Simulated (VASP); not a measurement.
# InRh (Pm-3m) in VASP: notebook

Runs on InRh. Level: r2SCAN. Tasks: single point.

Everything below comes from runs of VASP 6.6.1. Logs are shortened: lines on timing, memory, paths and dates and some standing lists are left out, and cuts for length are marked.

## 1. The structure

Symmetry: Pm-3m, No. 221, cubic system. The conventional cell has a = 3.206 Å, b = 3.206 Å, c = 3.206 Å, α = 90.00°, β = 90.00°, γ = 90.00°. In (site symmetry m-3m) has 8 Rh at 2.78 Å as nearest neighbours. Rh (site symmetry m-3m) has 8 In at 2.78 Å as nearest neighbours.

## 2. Single point, r2SCAN

POSCAR

```
InRh
1.0
    3.2056413900      0.0000000000      0.0000000000
    0.0000000000      3.2056413900      0.0000000000
    0.0000000000      0.0000000000      3.2056413900
In Rh
1 1
Direct
    0.5000000000      0.5000000000      0.5000000000
    0.0000000000      0.0000000000      0.0000000000
```

INCAR.step1

```
SYSTEM = InRh
PREC     = Accurate       ! precision mode
ENCUT    = 520            ! plane-wave cutoff, eV
ISMEAR   = -1             ! smearing method
SIGMA    = 0.1            ! smearing width, eV
LREAL    = .False.        ! projectors in reciprocal space
LASPH    = .True.         ! aspherical terms in the spheres
NELM     = 80             ! most SCF steps
NBANDS   = 21             ! bands
GGA      = PE             ! functional
ALGO     = Normal         ! electronic algorithm
EDIFF    = 1E-4           ! SCF threshold, eV
LWAVE    = .True.         ! write WAVECAR
LCHARG   = .False.        ! write CHGCAR
```

INCAR.step2

```
SYSTEM = InRh
PREC     = Accurate       ! precision mode
ENCUT    = 520            ! plane-wave cutoff, eV
EDIFF    = 1E-6           ! SCF threshold, eV
ISMEAR   = -1             ! smearing method
SIGMA    = 0.1            ! smearing width, eV
LREAL    = .False.        ! projectors in reciprocal space
LASPH    = .True.         ! aspherical terms in the spheres
NELM     = 80             ! most SCF steps
ALGO     = Normal         ! electronic algorithm
ISIF     = 2              ! what is computed and relaxed
LWAVE    = .False.        ! write WAVECAR
LCHARG   = .True.         ! write CHGCAR
METAGGA  = R2SCAN         ! meta-GGA
LMIXTAU  = .True.       
LELF     = .True.         ! ELF
LVHAR    = .True.       
NBANDS   = 21             ! bands
ISTART   = 1
```

KPOINTS

```
regular mesh
0
Gamma
  10 10 10
  0 0 0
```

Potentials or basis: VASP PAW PBE potentials, release 64 (In_d, Rh_pv).

Run with:

```
> cat potpaw_PBE.64/In_d/POTCAR potpaw_PBE.64/Rh_pv/POTCAR > POTCAR
> cp INCAR.step1 INCAR
> mpirun -np 1 vasp_std > vasp.out
> cp INCAR.step2 INCAR
> mpirun -np 1 vasp_std > vasp.out
```

OUTCAR:

```text
SYSTEM = InRh
   PREC = Accurate
   ENCUT = 520
   EDIFF = 1E-6
   ISMEAR = -1
   LREAL = .False.
   LASPH = .True.
   NELM = 80
   ISIF = 2
   METAGGA = R2SCAN
   ISTART = 1

 ion  position               nearest neighbor table
   1  0.500  0.500  0.500-   2 2.78   2 2.78   2 2.78   2 2.78   2 2.78   2 2.78   2 2.78   2 2.78

   2  0.000  0.000  0.000-   1 2.78   1 2.78   1 2.78   1 2.78   1 2.78   1 2.78   1 2.78   1 2.78

  LATTYP: Found a simple cubic cell.
 ALAT       =     3.2056413900

  Lattice vectors:

 A1 = (   3.2056413900,   0.0000000000,   0.0000000000)
 A2 = (   0.0000000000,   3.2056413900,   0.0000000000)
 A3 = (   0.0000000000,   0.0000000000,   3.2056413900)

Analysis of symmetry for initial positions (statically):
=====================================================================
 Subroutine PRICEL returns:
 Original cell was already a primitive cell.

 Routine SETGRP: Setting up the symmetry group for a
 simple cubic supercell.

 Subroutine GETGRP returns: Found 48 space group operations
 (whereof 48 operations were pure point group operations)
 out of a pool of 48 trial point group operations.

The static configuration has the point symmetry O_h .

Analysis of symmetry for dynamics (positions and initial velocities):
=====================================================================
 Subroutine PRICEL returns:
 Original cell was already a primitive cell.

 Routine SETGRP: Setting up the symmetry group for a
 simple cubic supercell.

 Subroutine GETGRP returns: Found 48 space group operations
 (whereof 48 operations were pure point group operations)
 out of a pool of 48 trial point group operations.

The dynamic configuration has the point symmetry O_h .

 Subroutine INISYM returns: Found 48 space group operations
 (whereof 48 operations are pure point group operations),
 and found     1 'primitive' translations

----------------------------------------------------------------------------------------

                                     Primitive cell

  volume of cell :      32.9416

  direct lattice vectors                    reciprocal lattice vectors
     3.205641390  0.000000000  0.000000000     0.311950053  0.000000000  0.000000000
     0.000000000  3.205641390  0.000000000     0.000000000  0.311950053  0.000000000
     0.000000000  0.000000000  3.205641390     0.000000000  0.000000000  0.311950053
[... 74 lines left out ...]
 SYSTEM =  InRh
   PREC   = accura    normal or accurate (medium, high low for compatibility)
   ISTART =      1    job   : 0-new  1-cont  2-samecut
   ICHARG =      0    charge: 1-file 2-atom 10-const
   ISPIN  =      1    spin polarized calculation?
   LNONCOLLINEAR =      F non collinear calculations
   LSORBIT =      F    spin-orbit coupling
   LASPH  =      T    aspherical Exc in radial PAW
   ENCUT  =  520.0 eV  38.22 Ry    6.18 a.u.   5.96  5.96  5.96*2*pi/ulx,y,z
   NELM   =     80;   NELMIN=  2; NELMDL=  0     # of ELM steps
   EDIFF  = 0.1E-05   stopping-criterion for ELM
   LREAL  =      F    real-space projection
   EDIFFG = 0.1E-04   stopping-criterion for IOM
   NSW    =      0    number of steps for IOM
   IBRION =     -1    ionic relax: 0-MD 1-quasi-New 2-CG
   NFREE  =      0    steps in history (QN), initial steepest desc. (CG)
   ISIF   =      2    stress and relaxation
   ISYM   =      2    0-nonsym 1-usesym 2-fastsym
   POTIM  = 0.5000    time-step for ionic-motion
   TEBEG  =    0.0;   TEEND  =   0.0 temperature during run
   PSTRESS=    0.0 pullay stress
   NELECT =      28.0000    total number of electrons
   NUPDOWN=      -1.0000    fix difference up-down
   EMIN   =  10.00;   EMAX   =-10.00  energy-range for DOS
   EFERMI =   0.00;   METHOD = LEGACY
   ISMEAR =    -1;   SIGMA  =   0.10  broadening in eV -4-tet -1-fermi 0-gaus
   EFERMI_NEDOS =   21; number of points for ismear=-14 and -15
   IALGO  =     38    algorithm
   IMIX   =      4    mixing-type and parameters
     AMIX     =   0.40;   BMIX     =  1.00
     AMIX_MAG =   1.60;   BMIX_MAG =  1.00
  volume/ion in A,a.u.               =      16.47       111.15
  Fermi-wavevector in a.u.,A,eV,Ry     =   1.550765  2.930520 32.720258  2.404871
  Thomas-Fermi vector in A             =   2.655381
   LORBIT       =      0    0 simple, 1 ext, 2 COOP (PROOUT), +10 PAW based schemes
   METAGGA = R2SCAN    functional components
   LHFCALC =     F    Hartree Fock is set to
   AEXX    =    0.0000 exact exchange contribution
   IVDW    =     0    specifies the selected vdW correction
   LEPSILON=     F    determine dielectric tensor
   LRPA    =     F    only Hartree local field effects (RPA)
 non-spin polarized calculation
  energy-cutoff  :      520.00
  volume of cell :       32.94
 maximum number of plane-waves:       912
 NGX is ok and might be reduce to    24
   NGX = 11   NGY = 11   NGZ = 11

 number of electron      28.0000003 magnetization

 Free energy of the ion-electron system (eV)
  ---------------------------------------------------
  ext. energy  EPLUGINS =         0.00000000
  ---------------------------------------------------
  free energy    TOTEN  =       -47.73535841 eV

  energy without entropy =      -47.70132405  energy(sigma->0) =      -47.71834123

 E-fermi :  11.3919     XC(G=0): -13.8266

 val. band max:       11.3837597848   @ k =   0.4000   0.4000   0.0000
 cond. band min:      11.4035347540   @ k =   0.5000   0.4000   0.2000
 fundamental gap:      0.0197749692
 Fermi energy:        11.3918747670

 k-point     1 :       0.0000    0.0000    0.0000
  band No.  band energies     occupation
      1     -36.1697      2.00000
      2     -36.1697      2.00000
      3     -36.1697      2.00000
      4      -4.2070      2.00000
      5      -4.2070      2.00000
      6      -3.6982      2.00000
[... 565 lines left out ...]
     20      25.1337      0.00000
     21      26.0977      0.00000

 [... further k-points ...]
[... 5 lines left out ...]
  --------------------------------------------------------------------------------------
  -------------------------------------------------------------------------------------
  Total        0.1476219      0.1476219      0.1476219      0.0000000      0.0000000      0.0000000
  in kB        7.1798718      7.1798718      7.1798718      0.0000000      0.0000000      0.0000000
  external PRESSURE =       7.1798718 kB  Pullay stress =       0.0000000 kB

 VOLUME and BASIS-vectors are now :
 -----------------------------------------------------------------------------
  energy-cutoff  :      520.00
  volume of cell :       32.94
      direct lattice vectors                 reciprocal lattice vectors
     3.205641390  0.000000000  0.000000000     0.311950053  0.000000000  0.000000000
     0.000000000  3.205641390  0.000000000     0.000000000  0.311950053  0.000000000
     0.000000000  0.000000000  3.205641390     0.000000000  0.000000000  0.311950053

 POSITION                                       TOTAL-FORCE (eV/Angst)
 -----------------------------------------------------------------------------------
      1.60282      1.60282      1.60282         0.000000      0.000000      0.000000
      0.00000      0.00000      0.00000         0.000000      0.000000      0.000000
 -----------------------------------------------------------------------------------
    total drift:                                0.000000      0.000000     -0.000000

  FREE ENERGIE OF THE ION-ELECTRON SYSTEM (eV)
  ---------------------------------------------------
  free  energy   TOTEN  =       -47.7353584133 eV

  energy  without entropy=      -47.7013240509  energy(sigma->0) =      -47.71834123
```

OSZICAR.step1:

```text
N       E                     dE             d eps       ncg     rms          rms(c)
DAV:   1     0.255941403277E+03    0.25594E+03   -0.15562E+04  2567   0.189E+03
DAV:   2     0.145925959886E+01   -0.25448E+03   -0.24537E+03  2392   0.451E+02
DAV:   3    -0.105547868605E+02   -0.12014E+02   -0.11865E+02  2652   0.103E+02
DAV:   4    -0.108338475562E+02   -0.27906E+00   -0.27892E+00  2777   0.151E+01
DAV:   5    -0.108454392228E+02   -0.11592E-01   -0.11591E-01  3272   0.312E+00    0.789E+00
DAV:   6    -0.106540550009E+02    0.19138E+00   -0.55670E-01  2792   0.912E+00    0.331E+00
DAV:   7    -0.106187198450E+02    0.35335E-01   -0.16648E-01  3056   0.488E+00    0.185E+00
DAV:   8    -0.106067694142E+02    0.11950E-01   -0.44537E-02  2984   0.176E+00    0.443E-01
DAV:   9    -0.106056876454E+02    0.10818E-02   -0.23359E-03  2928   0.660E-01    0.433E-02
DAV:  10    -0.106056854447E+02    0.22006E-05   -0.32371E-05  1479   0.957E-02
   1 F= -.10605685E+02 E0= -.10587854E+02  d E =-.356627E-01
```

Wall time 38 s (1 thread of Intel Xeon Platinum 8559C (Emerald Rapids), shared host); peak memory 0.17 GiB.

Results:

```
Free energy            : -47.7354 eV
Pressure               : 0.7 GPa
Band gap on the k mesh : none (metal or under the smearing width)
```

Caveat: the PAW data sets were made with another functional, which shifts forces and pressure a little.

## 3. Single point, r2SCAN

This run uses another cell than the first one, of 16.80 Å³/atom, 1.020 times its volume.

POSCAR

```
InRh
1.0
    3.2268714300      0.0000000000      0.0000000000
    0.0000000000      3.2268714300      0.0000000000
    0.0000000000      0.0000000000      3.2268714300
In Rh
1 1
Direct
    0.5000000000      0.5000000000      0.5000000000
    0.0000000000      0.0000000000      0.0000000000
```

INCAR.step1

```
ALGO = Normal
EDIFF = 1E-4
ENCUT = 520
GGA = PE
ISMEAR = -1
LASPH = T
LCHARG = F
LREAL = F
LWAVE = T
NBANDS = 21
NELM = 100
PREC = Accurate
SIGMA = 0.1
```

INCAR.step2

```
ALGO = Normal
EDIFF = 1E-6
ENCUT = 520
ISIF = 2
ISMEAR = -1
ISTART = 1
LASPH = T
LCHARG = F
LMIXTAU = T
LREAL = F
LWAVE = F
METAGGA = R2SCAN
NBANDS = 21
NELM = 100
PREC = Accurate
SIGMA = 0.1
```

KPOINTS

```
k-points
0
Gamma
  10 10 10
```

Potentials or basis: VASP PAW PBE potentials, release 64 (In_d, Rh_pv).

Run with:

```
> cat potpaw_PBE.64/In_d/POTCAR potpaw_PBE.64/Rh_pv/POTCAR > POTCAR
> cp INCAR.step1 INCAR
> mpirun -np 1 vasp_std > vasp.out
> cp INCAR.step2 INCAR
> mpirun -np 1 vasp_std > vasp.out
```

Run time: 38 s. Hardware: 1 thread of Intel Xeon Platinum 8559C (Emerald Rapids), shared host; peak memory 0.16 GiB.

The run converged. Its results:

- Free energy: -47.7319 eV
- Pressure: -2.6 GPa
- Band gap on the k mesh: none (metal or under the smearing width)

Levels at points of the mesh, in eV from the Fermi level:
| k point | band 10 | band 11 | band 12 | band 13 | band 14 | band 15 | band 16 | band 17 | band 18 | band 19 |
| --- | --- | --- | --- | --- | --- | --- | --- | --- | --- | --- |
| (0.00, 0.00, 0.00) | -3.42 | -3.42 | -1.30 | -1.30 | -1.30 | 4.85 | 4.85 | 4.85 | 11.31 | 11.85 |
| (0.50, 0.00, 0.00) | -6.28 | -3.40 | -2.67 | -2.67 | -1.40 | 0.06 | 10.34 | 11.10 | 11.10 | 11.91 |
| (0.50, 0.50, 0.00) | -3.04 | -2.35 | -2.35 | -1.88 | -1.88 | -0.52 | 2.96 | 3.69 | 10.46 | 12.11 |
| (0.50, 0.50, 0.50) | -4.85 | -4.85 | -0.47 | -0.47 | 0.52 | 4.35 | 4.35 | 4.35 | 5.76 | 5.76 |

Caveat: the PAW data sets were made with another functional, which shifts forces and pressure a little.

## 4. Single point, r2SCAN

This run uses another cell than the first one, of 17.13 Å³/atom, 1.040 times its volume.

POSCAR

```
InRh
1.0
    3.2478257200      0.0000000000      0.0000000000
    0.0000000000      3.2478257200      0.0000000000
    0.0000000000      0.0000000000      3.2478257200
In Rh
1 1
Direct
    0.5000000000      0.5000000000      0.5000000000
    0.0000000000      0.0000000000      0.0000000000
```

INCAR.step1

```
SYSTEM = InRh
  PREC = Accurate
  ENCUT = 520
  ISMEAR = -1
  SIGMA = 0.1
  LREAL = .FALSE.
  LASPH = .TRUE.
  NELM = 60
  NBANDS = 21
  GGA = PE
  ALGO = Normal
  EDIFF = 1E-4
  LWAVE = .TRUE.
  LCHARG = .FALSE.
```

INCAR.step2

```
SYSTEM = InRh
  PREC = Accurate
  ENCUT = 520
  EDIFF = 1E-6
  ISMEAR = -1
  SIGMA = 0.1
  LREAL = .FALSE.
  LASPH = .TRUE.
  NELM = 60
  ALGO = Normal
  ISIF = 2
  LWAVE = .FALSE.
  LCHARG = .FALSE.
  METAGGA = R2SCAN
  LMIXTAU = .TRUE.
  NBANDS = 21
  ISTART = 1
```

KPOINTS

```
regular mesh
0
G
  10 10 10
  0 0 0
```

Run with:

```
> cat potpaw_PBE.64/In_d/POTCAR potpaw_PBE.64/Rh_pv/POTCAR > POTCAR
> cp INCAR.step1 INCAR
> mpirun -np 1 vasp_std > vasp.out
> cp INCAR.step2 INCAR
> mpirun -np 1 vasp_std > vasp.out
```

Run time: 37 s. Hardware: 1 thread of Intel Xeon Platinum 8559C (Emerald Rapids), shared host; peak memory 0.16 GiB.

The run converged. Its results:

| Quantity | Value |
| --- | --- |
| Free energy | -47.7157 eV |
| Pressure | -5.5 GPa |
| Band gap on the k mesh | none (metal or under the smearing width) |

Levels at points of the mesh, in eV from the Fermi level:
| k point | band 12 | band 13 | band 14 | band 15 | band 16 | band 17 |
| --- | --- | --- | --- | --- | --- | --- |
| (0.00, 0.00, 0.00) | -1.27 | -1.27 | -1.27 | 4.80 | 4.80 | 4.80 |
| (0.50, 0.00, 0.00) | -2.59 | -2.59 | -1.36 | 0.05 | 10.28 | 10.90 |
| (0.50, 0.50, 0.00) | -2.28 | -1.83 | -1.83 | -0.51 | 2.84 | 3.60 |
| (0.50, 0.50, 0.50) | -0.45 | -0.45 | 0.44 | 4.31 | 4.31 | 4.31 |

Caveat: the PAW data sets were made with another functional, which shifts forces and pressure a little.

## 5. Single point, r2SCAN

This run uses another cell than the first one, of 17.46 Å³/atom, 1.060 times its volume.

POSCAR

```
InRh
1.0
    3.2685130700      0.0000000000      0.0000000000
    0.0000000000      3.2685130700      0.0000000000
    0.0000000000      0.0000000000      3.2685130700
In Rh
1 1
Direct
    0.5000000000      0.5000000000      0.5000000000
    0.0000000000      0.0000000000      0.0000000000
```

INCAR.step1

```
SYSTEM = InRh
PREC = Accurate ; ENCUT = 520
ISMEAR = -1 ; SIGMA = 0.1
LREAL = .FALSE. ; LASPH = .TRUE.
NELM = 80 ; NBANDS = 21
GGA = PE ; ALGO = Normal
EDIFF = 1E-4 ; LWAVE = .TRUE.
LCHARG = .FALSE.
```

INCAR.step2

```
SYSTEM = InRh
PREC = Accurate ; ENCUT = 520
EDIFF = 1E-7 ; ISMEAR = -1
SIGMA = 0.1 ; LREAL = .FALSE.
LASPH = .TRUE. ; NELM = 80
ALGO = Normal ; ISIF = 2
LWAVE = .FALSE. ; LCHARG = .FALSE.
METAGGA = R2SCAN ; LMIXTAU = .TRUE.
NBANDS = 21 ; ISTART = 1
```

KPOINTS

```
Automatic mesh
0
G
  10 10 10
  0 0 0
```

Potentials or basis: VASP PAW PBE potentials, release 64 (In_d, Rh_pv).

Run with:

```
> cat potpaw_PBE.64/In_d/POTCAR potpaw_PBE.64/Rh_pv/POTCAR > POTCAR
> cp INCAR.step1 INCAR
> mpirun -np 1 vasp_std > vasp.out
> cp INCAR.step2 INCAR
> mpirun -np 1 vasp_std > vasp.out
```

OUTCAR:

```text
SYSTEM = InRh
   PREC = Accurate
   ENCUT = 520
   EDIFF = 1E-7
   ISMEAR = -1
   LREAL = .FALSE.
   LASPH = .TRUE.
   NELM = 80
   ISIF = 2
   METAGGA = R2SCAN
   ISTART = 1

 ion  position               nearest neighbor table
   1  0.500  0.500  0.500-   2 2.83   2 2.83   2 2.83   2 2.83   2 2.83   2 2.83   2 2.83   2 2.83

   2  0.000  0.000  0.000-   1 2.83   1 2.83   1 2.83   1 2.83   1 2.83   1 2.83   1 2.83   1 2.83

  LATTYP: Found a simple cubic cell.
 ALAT       =     3.2685130700

  Lattice vectors:

[... 190 lines left out ...]
      4      -4.9758      2.00000
      5      -4.9758      2.00000
      6      -4.5479      2.00000
[... 565 lines left out ...]
     20      23.6473      0.00000
     21      24.5939      0.00000

 [... further k-points ...]
[... 5 lines left out ...]
  --------------------------------------------------------------------------------------
  -------------------------------------------------------------------------------------
  Total       -1.7466941     -1.7466941     -1.7466941     -0.0000000      0.0000000     -0.0000000
  in kB      -80.1450604    -80.1450604    -80.1450604     -0.0000000      0.0000000     -0.0000000
  external PRESSURE =     -80.1450604 kB  Pullay stress =       0.0000000 kB

 VOLUME and BASIS-vectors are now :
 -----------------------------------------------------------------------------
  energy-cutoff  :      520.00
  volume of cell :       34.92
      direct lattice vectors                 reciprocal lattice vectors
     3.268513070  0.000000000  0.000000000     0.305949519  0.000000000  0.000000000
     0.000000000  3.268513070  0.000000000     0.000000000  0.305949519  0.000000000
     0.000000000  0.000000000  3.268513070     0.000000000  0.000000000  0.305949519

 POSITION                                       TOTAL-FORCE (eV/Angst)
 -----------------------------------------------------------------------------------
      1.63426      1.63426      1.63426         0.000000      0.000000      0.000000
      0.00000      0.00000      0.00000         0.000000      0.000000      0.000000
 -----------------------------------------------------------------------------------
    total drift:                                0.000000      0.000000     -0.000000

  FREE ENERGIE OF THE ION-ELECTRON SYSTEM (eV)
  ---------------------------------------------------
  free  energy   TOTEN  =       -47.6882256490 eV

  energy  without entropy=      -47.6523545479  energy(sigma->0) =      -47.67029010
```

OUTCAR.step1:

```text
SYSTEM = InRh
   PREC = Accurate
   ENCUT = 520
   ISMEAR = -1
   LREAL = .FALSE.
   LASPH = .TRUE.
[... 798 lines left out ...]
      1.63426      1.63426      1.63426         0.000000      0.000000      0.000000
      0.00000      0.00000      0.00000         0.000000      0.000000      0.000000
 -----------------------------------------------------------------------------------
    total drift:                                0.000000      0.000000     -0.000000

  FREE ENERGIE OF THE ION-ELECTRON SYSTEM (eV)
  ---------------------------------------------------
  free  energy   TOTEN  =       -10.6110401992 eV

  energy  without entropy=      -10.5734170730  energy(sigma->0) =      -10.59222864
```

Run time: 42 s. Hardware: 1 thread of Intel Xeon Platinum 8559C (Emerald Rapids), shared host; peak memory 0.17 GiB.

What came out:

- Free energy: -47.6882 eV
- Pressure: -8.0 GPa
- Band gap on the k mesh: none (metal or under the smearing width)

Caveat: the PAW data sets were made with another functional, which shifts forces and pressure a little.

## 6. Summary

```tsv
cell	gap on the mesh (eV)	pressure (GPa)
Pm-3m, 16.47 Å³/atom	none	0.7
Pm-3m, 16.8 Å³/atom	none	-2.6
Pm-3m, 17.13 Å³/atom	none	-5.5
Pm-3m, 17.46 Å³/atom	none	-8.0
```

Alike in all rows: task single point; level r2SCAN; potentials or basis VASP PAW PBE potentials, release 64 (In_d, Rh_pv); no spin polarisation; k mesh 10 × 10 × 10; cutoff (eV) 520; smearing fermi-dirac 0.1 eV.

Every run on the cell as given and a fine mesh finds a metal.

Caveats: the PAW data sets were made with another functional, which shifts forces and pressure a little.

Absolute energies hang on the potentials; compare differences alone.
